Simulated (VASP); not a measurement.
# BaCd2Ge2 (I4/mmm) in VASP: single point with r2SCAN

Aim: the single point of BaCd2Ge2 with r2SCAN.

Everything below comes from runs of VASP 6.6.1. Logs are shortened: lines on timing, memory, paths and dates and some standing lists are left out, and cuts for length are marked.

## (1) The cell of the first run

Symmetry: I4/mmm, No. 139, tetragonal system. Conventional cell: a = 4.716 Å, b = 4.716 Å, c = 11.314 Å, α = 90.00°, β = 90.00°, γ = 90.00°. Within 3.4 Å of Ge (site symmetry 4mm) lie 1 Ge at 2.56 Å and 4 Cd at 2.82 Å. Cd (site symmetry -4m2) has 4 Ge at 2.82 Å and 4 Cd at 3.33 Å and 4 Ba at 3.68 Å within 3.7 Å. Within 4.8 Å of Ba (site symmetry 4/mmm) lie 10 Ge at 3.57 to 4.38 Å and 8 Cd at 3.68 Å and 4 Ba at 4.72 Å.

## (2) Single point, r2SCAN

POSCAR

```
BaCd2Ge2
1.0
    0.0000000000      4.7159872311      0.0000000000
    4.7159872311      0.0000000000      0.0000000000
    2.3579936155      2.3579936155     -5.6569124302
Ge Cd Ba
2 2 1
Direct
    0.3868128961      0.3868128961      0.2263742077
    0.6131871039      0.6131871039      0.7736257923
    0.7500000000      0.2500000000      0.5000000000
    0.2500000000      0.7500000000      0.5000000000
    0.0000000000      0.0000000000      0.0000000000
```

INCAR.step1

```
PREC = Accurate
ENCUT = 520
ISMEAR = -1
SIGMA = 0.1
LREAL = F
LASPH = T
NELM = 80
NBANDS = 39
GGA = PE
ALGO = Normal
EDIFF = 1E-4
LWAVE = T
LCHARG = F
```

INCAR.step2

```
PREC = Accurate
ENCUT = 520
EDIFF = 1E-6
ISMEAR = -1
SIGMA = 0.1
LREAL = F
LASPH = T
NELM = 80
ALGO = Normal
ISIF = 2
LWAVE = F
LCHARG = T
METAGGA = R2SCAN
LMIXTAU = T
LELF = T
LVHAR = T
NBANDS = 39
ISTART = 1
```

KPOINTS

```
regular mesh
0
Gamma
  7 7 7
```

Potentials or basis: VASP PAW PBE potentials, release 64 (Ge_d, Cd, Ba_sv).

The run is started by

```bash
> cat potpaw_PBE.64/Ge_d/POTCAR potpaw_PBE.64/Cd/POTCAR potpaw_PBE.64/Ba_sv/POTCAR > POTCAR
> cp INCAR.step1 INCAR
> mpirun -np 1 vasp_std > vasp.out
> cp INCAR.step2 INCAR
> mpirun -np 1 vasp_std > vasp.out
```

OUTCAR:

```text
PREC = Accurate
   ENCUT = 520
   EDIFF = 1E-6
   ISMEAR = -1
   LREAL = F
   LASPH = T
   NELM = 80
   ISIF = 2
   METAGGA = R2SCAN
   ISTART = 1

 ion  position               nearest neighbor table
   1  0.387  0.387  0.226-   2 2.56   4 2.82   3 2.82   3 2.82   4 2.82   5 3.57   5 3.57   5 3.57
                             5 3.57
   2  0.613  0.613  0.774-   1 2.56   3 2.82   4 2.82   3 2.82   4 2.82   5 3.57   5 3.57   5 3.57
                             5 3.57
   3  0.750  0.250  0.500-   1 2.82   2 2.82   2 2.82   1 2.82   4 3.33   4 3.33   4 3.33   4 3.33
                             5 3.68   5 3.68   5 3.68   5 3.68
   4  0.250  0.750  0.500-   1 2.82   2 2.82   2 2.82   1 2.82   3 3.33   3 3.33   3 3.33   3 3.33
                             5 3.68   5 3.68   5 3.68   5 3.68
   5  0.000  0.000  0.000-   1 3.57   2 3.57   2 3.57   2 3.57   1 3.57   1 3.57   2 3.57   1 3.57
                             4 3.68   3 3.68   4 3.68   3 3.68   3 3.68   4 3.68   4 3.68   3 3.68

  LATTYP: Found a body centered tetragonal cell.
 ALAT       =     4.7159872311
 C/A-ratio  =     2.3990363642

  Lattice vectors:

 A1 = (  -2.3579936155,   2.3579936156,   5.6569124302)
 A2 = (   2.3579936156,  -2.3579936155,   5.6569124302)
 A3 = (   2.3579936155,   2.3579936155,  -5.6569124302)

Analysis of symmetry for initial positions (statically):
=====================================================================
 Subroutine PRICEL returns:
 Original cell was already a primitive cell.

 Routine SETGRP: Setting up the symmetry group for a
 body centered tetragonal supercell.

 Subroutine GETGRP returns: Found 16 space group operations
 (whereof 16 operations were pure point group operations)
 out of a pool of 16 trial point group operations.

The static configuration has the point symmetry D_4h.

Analysis of symmetry for dynamics (positions and initial velocities):
=====================================================================
 Subroutine PRICEL returns:
 Original cell was already a primitive cell.

 Routine SETGRP: Setting up the symmetry group for a
 body centered tetragonal supercell.

 Subroutine GETGRP returns: Found 16 space group operations
 (whereof 16 operations were pure point group operations)
 out of a pool of 16 trial point group operations.

The dynamic configuration has the point symmetry D_4h.

 Subroutine INISYM returns: Found 16 space group operations
 (whereof 16 operations are pure point group operations),
 and found     1 'primitive' translations

----------------------------------------------------------------------------------------

                                     Primitive cell

  volume of cell :     125.8128

  direct lattice vectors                    reciprocal lattice vectors
     0.000000000  4.715987231  0.000000000     0.000000000  0.212044679  0.088387439
     4.715987231  0.000000000  0.000000000     0.212044679  0.000000000  0.088387439
     2.357993615  2.357993615 -5.656912430     0.000000000  0.000000000 -0.176774877

  length of vectors
     4.715987231  4.715987231  6.566652574     0.229728721  0.229728721  0.176774877

  position of ions in fractional coordinates (direct lattice)
     0.386812896  0.386812896  0.226374208
     0.613187104  0.613187104  0.773625792
     0.750000000  0.250000000  0.500000000
     0.250000000  0.750000000  0.500000000
     0.000000000  0.000000000  0.000000000

  ion indices of the primitive-cell ions
   primitive index   ion index
                 1           1
                 2           2
                 3           3
                 4           4
                 5           5

----------------------------------------------------------------------------------------

 KPOINTS: regular mesh

Automatic generation of k-mesh.
 Grid dimensions read from file:
 generate k-points for:    7    7    7

 Generating k-lattice:

  Cartesian coordinates                     Fractional coordinates (reciprocal lattice)
     0.000000000  0.030292097  0.012626777     0.142857143  0.000000000  0.000000000
     0.030292097  0.000000000  0.012626777     0.000000000  0.142857143  0.000000000
     0.000000000  0.000000000 -0.025253554     0.000000000  0.000000000  0.142857143

  Length of vectors
     0.032818389  0.032818389  0.025253554

  Shift w.r.t. Gamma in fractional coordinates (k-lattice)
     0.000000000  0.000000000  0.000000000

 Subroutine IBZKPT returns following result:
 ===========================================

 Found     40 irreducible k-points:

 Following reciprocal coordinates:
            Coordinates               Weight
  0.000000  0.000000  0.000000      1.000000
  0.142857  0.000000 -0.000000      8.000000
  0.285714  0.000000 -0.000000      8.000000
  0.428571  0.000000  0.000000      8.000000
  0.142857  0.142857 -0.000000      8.000000
  0.285714  0.142857 -0.000000     16.000000
[... 16 lines left out ...]
  0.285714  0.285714  0.142857      8.000000
  0.428571  0.285714  0.142857     16.000000
 [... further k-points ...]
   k-points           NKPTS =     40   k-points in BZ     NKDIM =     40   number of bands    NBANDS=     39
   number of dos      NEDOS =    301   number of ions     NIONS =      5
   total plane-waves  NPLWV =  64800
   dimension x,y,z NGX =    36 NGY =   36 NGZ =   50
   dimension x,y,z NGXF=    72 NGYF=   72 NGZF=  100
   ions per type =               2   2   1
   NGX,Y,Z   is equivalent  to a cutoff of  12.69, 12.69, 12.66 a.u.
   NGXF,Y,Z  is equivalent  to a cutoff of  25.38, 25.38, 25.32 a.u.
 SYSTEM =  unknown system
   PREC   = accura    normal or accurate (medium, high low for compatibility)
   ISTART =      1    job   : 0-new  1-cont  2-samecut
   ICHARG =      0    charge: 1-file 2-atom 10-const
   ISPIN  =      1    spin polarized calculation?
   LNONCOLLINEAR =      F non collinear calculations
   LSORBIT =      F    spin-orbit coupling
   LASPH  =      T    aspherical Exc in radial PAW
   ENCUT  =  520.0 eV  38.22 Ry    6.18 a.u.   8.77  8.77 12.21*2*pi/ulx,y,z
   NELM   =     80;   NELMIN=  2; NELMDL=  0     # of ELM steps
   EDIFF  = 0.1E-05   stopping-criterion for ELM
   LREAL  =      F    real-space projection
   EDIFFG = 0.1E-04   stopping-criterion for IOM
   NSW    =      0    number of steps for IOM
   IBRION =     -1    ionic relax: 0-MD 1-quasi-New 2-CG
   NFREE  =      0    steps in history (QN), initial steepest desc. (CG)
   ISIF   =      2    stress and relaxation
   ISYM   =      2    0-nonsym 1-usesym 2-fastsym
   POTIM  = 0.5000    time-step for ionic-motion
   TEBEG  =    0.0;   TEEND  =   0.0 temperature during run
   PSTRESS=    0.0 pullay stress
   NELECT =      62.0000    total number of electrons
   NUPDOWN=      -1.0000    fix difference up-down
   EMIN   =  10.00;   EMAX   =-10.00  energy-range for DOS
   EFERMI =   0.00;   METHOD = LEGACY
   ISMEAR =    -1;   SIGMA  =   0.10  broadening in eV -4-tet -1-fermi 0-gaus
   EFERMI_NEDOS =   21; number of points for ismear=-14 and -15
   IALGO  =     38    algorithm
   IMIX   =      4    mixing-type and parameters
     AMIX     =   0.40;   BMIX     =  1.00
     AMIX_MAG =   1.60;   BMIX_MAG =  1.00
  volume/ion in A,a.u.               =      25.16       169.81
  Fermi-wavevector in a.u.,A,eV,Ry     =   1.293095  2.443596 22.750236  1.672095
  Thomas-Fermi vector in A             =   2.424762
   LORBIT       =      0    0 simple, 1 ext, 2 COOP (PROOUT), +10 PAW based schemes
   METAGGA = R2SCAN    functional components
   LHFCALC =     F    Hartree Fock is set to
   AEXX    =    0.0000 exact exchange contribution
   IVDW    =     0    specifies the selected vdW correction
   LEPSILON=     F    determine dielectric tensor
   LRPA    =     F    only Hartree local field effects (RPA)
 non-spin polarized calculation
  energy-cutoff  :      520.00
  volume of cell :      125.81
 maximum number of plane-waves:      3413
   NGX = 17   NGY = 17   NGZ = 25

 number of electron      62.0000016 magnetization

 Free energy of the ion-electron system (eV)
  ---------------------------------------------------
  ext. energy  EPLUGINS =         0.00000000
  ---------------------------------------------------
  free energy    TOTEN  =       -96.44354770 eV

  energy without entropy =      -96.40241504  energy(sigma->0) =      -96.42298137

 E-fermi :   4.0910     XC(G=0): -10.8880

 val. band max:        4.0665703825   @ k =   0.4286   0.4286   0.1429
 cond. band min:       4.1853155091   @ k =  -0.4286   0.0000   0.1429
 fundamental gap:      0.1187451266
 Fermi energy:         4.0909919974

 k-point     1 :       0.0000    0.0000    0.0000
  band No.  band energies     occupation
      1     -25.2616      2.00000
      2     -21.2683      2.00000
      3     -21.1946      2.00000
      4     -21.1946      2.00000
      5     -21.1279      2.00000
      6     -21.1279      2.00000
[... 31 lines left out ...]
     38       9.2354      0.00000
     39       9.2354      0.00000

 k-point     2 :       0.1429    0.0000   -0.0000
  band No.  band energies     occupation
      1     -25.2600      2.00000
      2     -21.2683      2.00000
      3     -21.1947      2.00000
      4     -21.1947      2.00000
      5     -21.1279      2.00000
      6     -21.1278      2.00000
[... 31 lines left out ...]
     38       8.7832      0.00000
     39       9.0603      0.00000

 k-point     3 :       0.2857    0.0000   -0.0000
  band No.  band energies     occupation
      1     -25.2562      2.00000
      2     -21.2683      2.00000
      3     -21.1950      2.00000
      4     -21.1948      2.00000
      5     -21.1279      2.00000
      6     -21.1277      2.00000
[... 31 lines left out ...]
     38       8.6654      0.00000
     39       8.6876      0.00000

 k-point     4 :       0.4286    0.0000    0.0000
  band No.  band energies     occupation
      1     -25.2532      2.00000
      2     -21.2683      2.00000
      3     -21.1951      2.00000
      4     -21.1950      2.00000
      5     -21.1279      2.00000
      6     -21.1275      2.00000
[... 31 lines left out ...]
     38       9.0550      0.00000
     39       9.4550      0.00000
[... 754 lines left out ...]
     38       8.1368      0.00000
     39       8.3975      0.00000

 k-point    23 :       0.2857    0.2857    0.1429
  band No.  band energies     occupation
      1     -25.2513      2.00000
      2     -21.2682      2.00000
      3     -21.1953      2.00000
      4     -21.1951      2.00000
      5     -21.1281      2.00000
      6     -21.1276      2.00000
[... 31 lines left out ...]
     38       8.3405      0.00000
     39       9.2012      0.00000

 k-point    24 :       0.4286    0.2857    0.1429
  band No.  band energies     occupation
      1     -25.2485      2.00000
      2     -21.2681      2.00000
      3     -21.1955      2.00000
      4     -21.1954      2.00000
      5     -21.1280      2.00000
      6     -21.1277      2.00000
[... 31 lines left out ...]
     38       8.7867      0.00000
     39       9.1469      0.00000

 [... further k-points ...]
[... 5 lines left out ...]
  --------------------------------------------------------------------------------------
  -------------------------------------------------------------------------------------
  Total        0.2621908      0.2621908      0.2897752      0.0000000      0.0000000      0.0000000
  in kB        3.3388991      3.3388991      3.6901757      0.0000000      0.0000000      0.0000000
  external PRESSURE =       3.4559913 kB  Pullay stress =       0.0000000 kB

 VOLUME and BASIS-vectors are now :
 -----------------------------------------------------------------------------
  energy-cutoff  :      520.00
  volume of cell :      125.81
      direct lattice vectors                 reciprocal lattice vectors
     0.000000000  4.715987231  0.000000000     0.000000000  0.212044679  0.088387439
     4.715987231  0.000000000  0.000000000     0.212044679  0.000000000  0.088387439
     2.357993615  2.357993615 -5.656912430     0.000000000  0.000000000 -0.176774877

 POSITION                                       TOTAL-FORCE (eV/Angst)
 -----------------------------------------------------------------------------------
      2.35799      2.35799     -1.28058         0.000000      0.000000      0.013067
      4.71599      4.71599     -4.37633        -0.000000     -0.000000     -0.013067
      2.35799      4.71599     -2.82846        -0.000000     -0.000000     -0.000000
      4.71599      2.35799     -2.82846         0.000000      0.000000     -0.000000
      0.00000      0.00000      0.00000         0.000000      0.000000     -0.000000
 -----------------------------------------------------------------------------------
    total drift:                               -0.000000      0.000000     -0.000000

  FREE ENERGIE OF THE ION-ELECTRON SYSTEM (eV)
  ---------------------------------------------------
  free  energy   TOTEN  =       -96.4435476982 eV

  energy  without entropy=      -96.4024150366  energy(sigma->0) =      -96.42298137
```

Run time: 13 min. Hardware: 1 thread of Intel Xeon 8259CL, shared host; peak memory 0.39 GiB.

What came out:

```
Free energy            : -96.4435 eV
Pressure               : 0.3 GPa
Largest force          : 0.013 eV/Å
Band gap on the k mesh : zero (bands 31 and 32 overlap by 0.74 eV)
```

Forces on the atoms (eV/Å):
```
Ge   0.000  0.000  0.013
Ge   0.000  0.000 -0.013
Cd   0.000  0.000  0.000
Cd   0.000  0.000  0.000
Ba   0.000  0.000  0.000
```

Caveat: the PAW data sets were made with another functional, which shifts forces and pressure a little; spin-orbit coupling is left out, which moves the levels of the heavy elements.
